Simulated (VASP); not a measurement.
# HfOs (Pm-3m) in VASP: notebook, part 2 of 2

VASP 6.6.1.

## 3. Single point, r2SCAN

This run uses another cell than the first one, of 15.87 Å³/atom.

Contents of POSCAR:

```
HfOs
1.0
    3.1664080332      0.0000000000      0.0000000000
    0.0000000000      3.1664080332      0.0000000000
    0.0000000000      0.0000000000      3.1664080332
Hf Os
1 1
Direct
    0.0000000000      0.0000000000      0.0000000000
    0.5000000000      0.5000000000      0.5000000000
```

Contents of INCAR.step1:

```
SYSTEM = HfOs
PREC     = Accurate       ! precision mode
ENCUT    = 520            ! plane-wave cutoff, eV
ISMEAR   = 1              ! smearing method
SIGMA    = 0.1            ! smearing width, eV
LREAL    = .FALSE.        ! projectors in reciprocal space
LASPH    = .TRUE.         ! aspherical terms in the spheres
NELM     = 60             ! most SCF steps
NBANDS   = 16             ! bands
GGA      = PE             ! functional
ALGO     = Normal         ! electronic algorithm
EDIFF    = 1E-4           ! SCF threshold, eV
LWAVE    = .TRUE.         ! write WAVECAR
LCHARG   = .FALSE.        ! write CHGCAR
```

Contents of INCAR.step2:

```
SYSTEM = HfOs
PREC     = Accurate       ! precision mode
ENCUT    = 520            ! plane-wave cutoff, eV
EDIFF    = 1E-7           ! SCF threshold, eV
ISMEAR   = 1              ! smearing method
SIGMA    = 0.1            ! smearing width, eV
LREAL    = .FALSE.        ! projectors in reciprocal space
LASPH    = .TRUE.         ! aspherical terms in the spheres
NELM     = 60             ! most SCF steps
ALGO     = Normal         ! electronic algorithm
ISIF     = 2              ! what is computed and relaxed
LWAVE    = .FALSE.        ! write WAVECAR
LCHARG   = .TRUE.         ! write CHGCAR
METAGGA  = R2SCAN         ! meta-GGA
LMIXTAU  = .TRUE.       
LELF     = .TRUE.         ! ELF
LVHAR    = .TRUE.       
NBANDS   = 16             ! bands
ISTART   = 1
```

Contents of KPOINTS:

```
regular mesh
0
G
  8 8 8
  0 0 0
```

Potentials or basis: VASP PAW PBE potentials, release 64 (Hf_pv, Os).

On the command line:

```bash
$ cat potpaw_PBE.64/Hf_pv/POTCAR potpaw_PBE.64/Os/POTCAR > POTCAR
$ cp INCAR.step1 INCAR
$ mpirun -np 1 vasp_std > vasp.out
$ cp INCAR.step2 INCAR
$ mpirun -np 1 vasp_std > vasp.out
```

OUTCAR:

```text
SYSTEM = HfOs
   PREC = Accurate
   ENCUT = 520
   EDIFF = 1E-7
   ISMEAR = 1
   LREAL = .FALSE.
   LASPH = .TRUE.
   NELM = 60
   ISIF = 2
   METAGGA = R2SCAN
   ISTART = 1

 ion  position               nearest neighbor table
   1  0.000  0.000  0.000-   2 2.74   2 2.74   2 2.74   2 2.74   2 2.74   2 2.74   2 2.74   2 2.74

   2  0.500  0.500  0.500-   1 2.74   1 2.74   1 2.74   1 2.74   1 2.74   1 2.74   1 2.74   1 2.74

  LATTYP: Found a simple cubic cell.
 ALAT       =     3.1664080332

  Lattice vectors:

 A1 = (   3.1664080332,   0.0000000000,   0.0000000000)
 A2 = (   0.0000000000,   3.1664080332,   0.0000000000)
 A3 = (   0.0000000000,   0.0000000000,   3.1664080332)

Analysis of symmetry for initial positions (statically):
=====================================================================
 Subroutine PRICEL returns:
 Original cell was already a primitive cell.

 Routine SETGRP: Setting up the symmetry group for a
 simple cubic supercell.

 Subroutine GETGRP returns: Found 48 space group operations
 (whereof 48 operations were pure point group operations)
 out of a pool of 48 trial point group operations.

The static configuration has the point symmetry O_h .

Analysis of symmetry for dynamics (positions and initial velocities):
=====================================================================
 Subroutine PRICEL returns:
 Original cell was already a primitive cell.

 Routine SETGRP: Setting up the symmetry group for a
 simple cubic supercell.

 Subroutine GETGRP returns: Found 48 space group operations
 (whereof 48 operations were pure point group operations)
 out of a pool of 48 trial point group operations.

The dynamic configuration has the point symmetry O_h .

 Subroutine INISYM returns: Found 48 space group operations
 (whereof 48 operations are pure point group operations),
 and found     1 'primitive' translations

----------------------------------------------------------------------------------------

                                     Primitive cell

  volume of cell :      31.7468

  direct lattice vectors                    reciprocal lattice vectors
     3.166408033  0.000000000  0.000000000     0.315815267  0.000000000  0.000000000
     0.000000000  3.166408033  0.000000000     0.000000000  0.315815267  0.000000000
     0.000000000  0.000000000  3.166408033     0.000000000  0.000000000  0.315815267

  length of vectors
     3.166408033  3.166408033  3.166408033     0.315815267  0.315815267  0.315815267

  position of ions in fractional coordinates (direct lattice)
     0.000000000  0.000000000  0.000000000
     0.500000000  0.500000000  0.500000000

  ion indices of the primitive-cell ions
   primitive index   ion index
                 1           1
                 2           2

----------------------------------------------------------------------------------------

 KPOINTS: regular mesh

Automatic generation of k-mesh.
 Grid dimensions read from file:
 generate k-points for:    8    8    8

 Generating k-lattice:

  Cartesian coordinates                     Fractional coordinates (reciprocal lattice)
     0.039476908  0.000000000  0.000000000     0.125000000  0.000000000  0.000000000
     0.000000000  0.039476908  0.000000000     0.000000000  0.125000000  0.000000000
     0.000000000  0.000000000  0.039476908     0.000000000  0.000000000  0.125000000

  Length of vectors
     0.039476908  0.039476908  0.039476908

  Shift w.r.t. Gamma in fractional coordinates (k-lattice)
     0.000000000  0.000000000  0.000000000

 Subroutine IBZKPT returns following result:
 ===========================================

 Found     35 irreducible k-points:

 Following reciprocal coordinates:
            Coordinates               Weight
  0.000000  0.000000  0.000000      1.000000
  0.125000  0.000000  0.000000      6.000000
  0.250000  0.000000  0.000000      6.000000
  0.375000  0.000000  0.000000      6.000000
  0.500000  0.000000  0.000000      3.000000
  0.125000  0.125000  0.000000     12.000000
[... 16 lines left out ...]
  0.375000  0.375000  0.125000     24.000000
  0.500000  0.375000  0.125000     24.000000
 [... further k-points ...]
   k-points           NKPTS =     35   k-points in BZ     NKDIM =     35   number of bands    NBANDS=     16
   number of dos      NEDOS =    301   number of ions     NIONS =      2
   total plane-waves  NPLWV =  13824
   dimension x,y,z NGX =    24 NGY =   24 NGZ =   24
   dimension x,y,z NGXF=    48 NGYF=   48 NGZF=   48
   ions per type =               1   1
   NGX,Y,Z   is equivalent  to a cutoff of  12.60, 12.60, 12.60 a.u.
   NGXF,Y,Z  is equivalent  to a cutoff of  25.20, 25.20, 25.20 a.u.
 SYSTEM =  HfOs
   PREC   = accura    normal or accurate (medium, high low for compatibility)
   ISTART =      1    job   : 0-new  1-cont  2-samecut
   ICHARG =      0    charge: 1-file 2-atom 10-const
   ISPIN  =      1    spin polarized calculation?
   LNONCOLLINEAR =      F non collinear calculations
   LSORBIT =      F    spin-orbit coupling
   LASPH  =      T    aspherical Exc in radial PAW
   ENCUT  =  520.0 eV  38.22 Ry    6.18 a.u.   5.89  5.89  5.89*2*pi/ulx,y,z
   NELM   =     60;   NELMIN=  2; NELMDL=  0     # of ELM steps
   EDIFF  = 0.1E-06   stopping-criterion for ELM
   LREAL  =      F    real-space projection
   EDIFFG = 0.1E-05   stopping-criterion for IOM
   NSW    =      0    number of steps for IOM
   IBRION =     -1    ionic relax: 0-MD 1-quasi-New 2-CG
   NFREE  =      0    steps in history (QN), initial steepest desc. (CG)
   ISIF   =      2    stress and relaxation
   ISYM   =      2    0-nonsym 1-usesym 2-fastsym
   POTIM  = 0.5000    time-step for ionic-motion
   TEBEG  =    0.0;   TEEND  =   0.0 temperature during run
   PSTRESS=    0.0 pullay stress
   NELECT =      18.0000    total number of electrons
   NUPDOWN=      -1.0000    fix difference up-down
   EMIN   =  10.00;   EMAX   =-10.00  energy-range for DOS
   EFERMI =   0.00;   METHOD = LEGACY
   ISMEAR =     1;   SIGMA  =   0.10  broadening in eV -4-tet -1-fermi 0-gaus
   EFERMI_NEDOS =   21; number of points for ismear=-14 and -15
   IALGO  =     38    algorithm
   IMIX   =      4    mixing-type and parameters
     AMIX     =   0.40;   BMIX     =  1.00
     AMIX_MAG =   1.60;   BMIX_MAG =  1.00
  volume/ion in A,a.u.               =      15.87       107.12
  Fermi-wavevector in a.u.,A,eV,Ry     =   1.354978  2.560536 24.979811  1.835964
  Thomas-Fermi vector in A             =   2.482104
   LORBIT       =      0    0 simple, 1 ext, 2 COOP (PROOUT), +10 PAW based schemes
   METAGGA = R2SCAN    functional components
   LHFCALC =     F    Hartree Fock is set to
   AEXX    =    0.0000 exact exchange contribution
   IVDW    =     0    specifies the selected vdW correction
   LEPSILON=     F    determine dielectric tensor
   LRPA    =     F    only Hartree local field effects (RPA)
 non-spin polarized calculation
 Methfessel and Paxton  Order N= 1 SIGMA  =   0.10
  energy-cutoff  :      520.00
  volume of cell :       31.75
 maximum number of plane-waves:       876
 NGX is ok and might be reduce to    24
   NGX = 11   NGY = 11   NGZ = 11

 number of electron      17.9999997 magnetization

 Free energy of the ion-electron system (eV)
  ---------------------------------------------------
  ext. energy  EPLUGINS =         0.00000000
  ---------------------------------------------------
  free energy    TOTEN  =       -99.69027832 eV

  energy without entropy =      -99.69014402  energy(sigma->0) =      -99.69023355

 E-fermi :   7.8706     XC(G=0): -14.2483

 val. band max:        7.8356695552   @ k =   0.5000   0.3750   0.0000
 cond. band min:       8.0620395541   @ k =   0.3750   0.1250   0.0000
 fundamental gap:      0.2263699989
 Fermi energy:         7.8705634299

 k-point     1 :       0.0000    0.0000    0.0000
  band No.  band energies     occupation
      1     -23.6203      2.00000
      2     -23.6203      2.00000
      3     -23.6203      2.00000
      4      -2.1262      2.00000
      5       1.6642      2.00000
      6       1.6642      2.00000
[... 8 lines left out ...]
     15      16.6370      0.00000
     16      16.6370      0.00000
[... 419 lines left out ...]
 k-point    24 :       0.5000    0.3750    0.1250
  band No.  band energies     occupation
      1     -24.0465      2.00000
      2     -23.9695      2.00000
      3     -23.6256      2.00000
      4       1.6724      2.00000
      5       1.9560      2.00000
      6       3.9639      2.00000
[... 8 lines left out ...]
     15      15.7750      0.00000
     16      19.7090      0.00000

 [... further k-points ...]

------------------------ aborting loop because EDIFF is reached ----------------------------------------

  FORCE on cell =-STRESS in cart. coord.  units (eV):
  Direction    XX          YY          ZZ          XY          YZ          ZX
  --------------------------------------------------------------------------------------
  -------------------------------------------------------------------------------------
  Total        3.7769618      3.7769618      3.7769618      0.0000000     -0.0000000     -0.0000000
  in kB      190.6130109    190.6130109    190.6130109      0.0000000     -0.0000000     -0.0000000
  external PRESSURE =     190.6130109 kB  Pullay stress =       0.0000000 kB

 VOLUME and BASIS-vectors are now :
 -----------------------------------------------------------------------------
  energy-cutoff  :      520.00
  volume of cell :       31.75
      direct lattice vectors                 reciprocal lattice vectors
     3.166408033  0.000000000  0.000000000     0.315815267  0.000000000  0.000000000
     0.000000000  3.166408033  0.000000000     0.000000000  0.315815267  0.000000000
     0.000000000  0.000000000  3.166408033     0.000000000  0.000000000  0.315815267

 POSITION                                       TOTAL-FORCE (eV/Angst)
 -----------------------------------------------------------------------------------
      0.00000      0.00000      0.00000         0.000000      0.000000      0.000000
      1.58320      1.58320      1.58320         0.000000      0.000000      0.000000
 -----------------------------------------------------------------------------------
    total drift:                                0.000000      0.000000     -0.000000

  FREE ENERGIE OF THE ION-ELECTRON SYSTEM (eV)
  ---------------------------------------------------
  free  energy   TOTEN  =       -99.6902783158 eV

  energy  without entropy=      -99.6901440246  energy(sigma->0) =      -99.69023355
```

Run time: 32 s. Hardware: 1 thread of Intel Xeon 8481C, shared host; peak memory 0.16 GiB.

Results:

- Free energy: -99.6903 eV
- Pressure: 19.1 GPa
- Band gap on the k mesh: zero (bands 9 and 10 overlap by 1.82 eV)

Levels at points of the mesh, in eV from the Fermi level:
```csv
k point,band 5,band 6,band 7,band 8,band 9,band 10,band 11,band 12,band 13,band 14
"(0.00, 0.00, 0.00)",-6.21,-6.21,-2.03,-2.03,-2.03,2.80,2.80,6.66,6.66,6.66
"(0.50, 0.00, 0.00)",-4.95,-4.24,-2.28,-2.28,-1.24,-1.04,1.27,1.35,1.35,4.48
"(0.50, 0.50, 0.00)",-6.44,-4.07,-4.07,0.63,0.78,0.78,0.82,3.58,6.74,7.02
"(0.50, 0.50, 0.50)",-3.84,-3.84,-2.50,-2.50,-2.50,0.75,0.75,4.90,7.00,7.00
```

Caveat: the cell stands under pressure; the PAW data sets were made with another functional, which shifts forces and pressure a little; spin-orbit coupling is left out, which moves the levels of the heavy elements.

## 4. Single point, r2SCAN

This run uses another cell than the first one, of 15.39 Å³/atom.

Contents of POSCAR:

```
HfOs
1.0
    3.1340162914      0.0000000000      0.0000000000
    0.0000000000      3.1340162914      0.0000000000
    0.0000000000      0.0000000000      3.1340162914
Hf Os
1 1
Direct
    0.0000000000      0.0000000000      0.0000000000
    0.5000000000      0.5000000000      0.5000000000
```

Contents of INCAR.step1:

```
PREC = Accurate
ENCUT = 520
ISMEAR = 1
SIGMA = 0.1
LREAL = False
LASPH = True
NELM = 100
NBANDS = 16
GGA = PE
ALGO = Normal
EDIFF = 1E-4
LWAVE = True
LCHARG = False
```

Contents of INCAR.step2:

```
PREC = Accurate
ENCUT = 520
EDIFF = 1E-6
ISMEAR = 1
SIGMA = 0.1
LREAL = False
LASPH = True
NELM = 100
ALGO = Normal
ISIF = 2
LWAVE = False
LCHARG = False
METAGGA = R2SCAN
LMIXTAU = True
NBANDS = 16
ISTART = 1
```

Contents of KPOINTS:

```
regular mesh
0
Gamma
  8 8 8
```

On the command line:

```bash
$ cat potpaw_PBE.64/Hf_pv/POTCAR potpaw_PBE.64/Os/POTCAR > POTCAR
$ cp INCAR.step1 INCAR
$ mpirun -np 1 vasp_std > vasp.out
$ cp INCAR.step2 INCAR
$ mpirun -np 1 vasp_std > vasp.out
```

It took 38 s on 1 thread of Intel Xeon 8481C, shared host; peak memory 0.16 GiB.

It converged, with:

```yaml
Free_energy: -99.5441 eV
Pressure: 29.6 GPa
Band_gap_on_the_k_mesh: zero (bands 9 and 10 overlap by 1.94 eV)
```

Levels at points of the mesh, in eV from the Fermi level:
| k point | band 5 | band 6 | band 7 | band 8 | band 9 | band 10 | band 11 | band 12 | band 13 | band 14 |
| --- | --- | --- | --- | --- | --- | --- | --- | --- | --- | --- |
| (0.00, 0.00, 0.00) | -6.55 | -6.55 | -2.17 | -2.17 | -2.17 | 2.79 | 2.79 | 6.82 | 6.82 | 6.82 |
| (0.50, 0.00, 0.00) | -5.08 | -4.52 | -2.41 | -2.41 | -1.44 | -1.13 | 1.28 | 1.28 | 1.30 | 4.51 |
| (0.50, 0.50, 0.00) | -6.71 | -4.30 | -4.30 | 0.60 | 0.81 | 0.84 | 0.84 | 3.61 | 6.87 | 7.22 |
| (0.50, 0.50, 0.50) | -3.98 | -3.98 | -2.66 | -2.66 | -2.66 | 0.73 | 0.73 | 5.08 | 7.15 | 7.15 |

Caveat: the cell stands under pressure; the PAW data sets were made with another functional, which shifts forces and pressure a little; spin-orbit coupling is left out, which moves the levels of the heavy elements.

## 5. The runs side by side

| task | cell | cutoff (eV) | gap on the mesh (eV) | pressure (GPa) |
| --- | --- | --- | --- | --- |
| relaxation of cell and atoms | relaxed to 20 GPa from a = 3.239 Å, 2 atoms | 600 | none | 20.0 |
| single point | a = 3.166 Å, 2 atoms | 520 | none | 19.1 |
| single point | a = 3.134 Å, 2 atoms | 520 | none | 29.6 |

Alike in all rows: level r2SCAN; potentials or basis VASP PAW PBE potentials, release 64 (Hf_pv, Os); no spin polarisation; k mesh 8 × 8 × 8; smearing methfessel-paxton 0.1 eV.

Caveats: the PAW data sets were made with another functional, which shifts forces and pressure a little; spin-orbit coupling is left out, which moves the levels of the heavy elements; the cell stands under pressure (at least some runs); the cell is relaxed towards a set pressure, so the run minimises the enthalpy, not the energy (at least some runs).

Total energies depend on the potentials used, so only differences within one code and one set of settings carry meaning.

The gap in the log of VASP goes by the Fermi energy; the results here count the filled bands.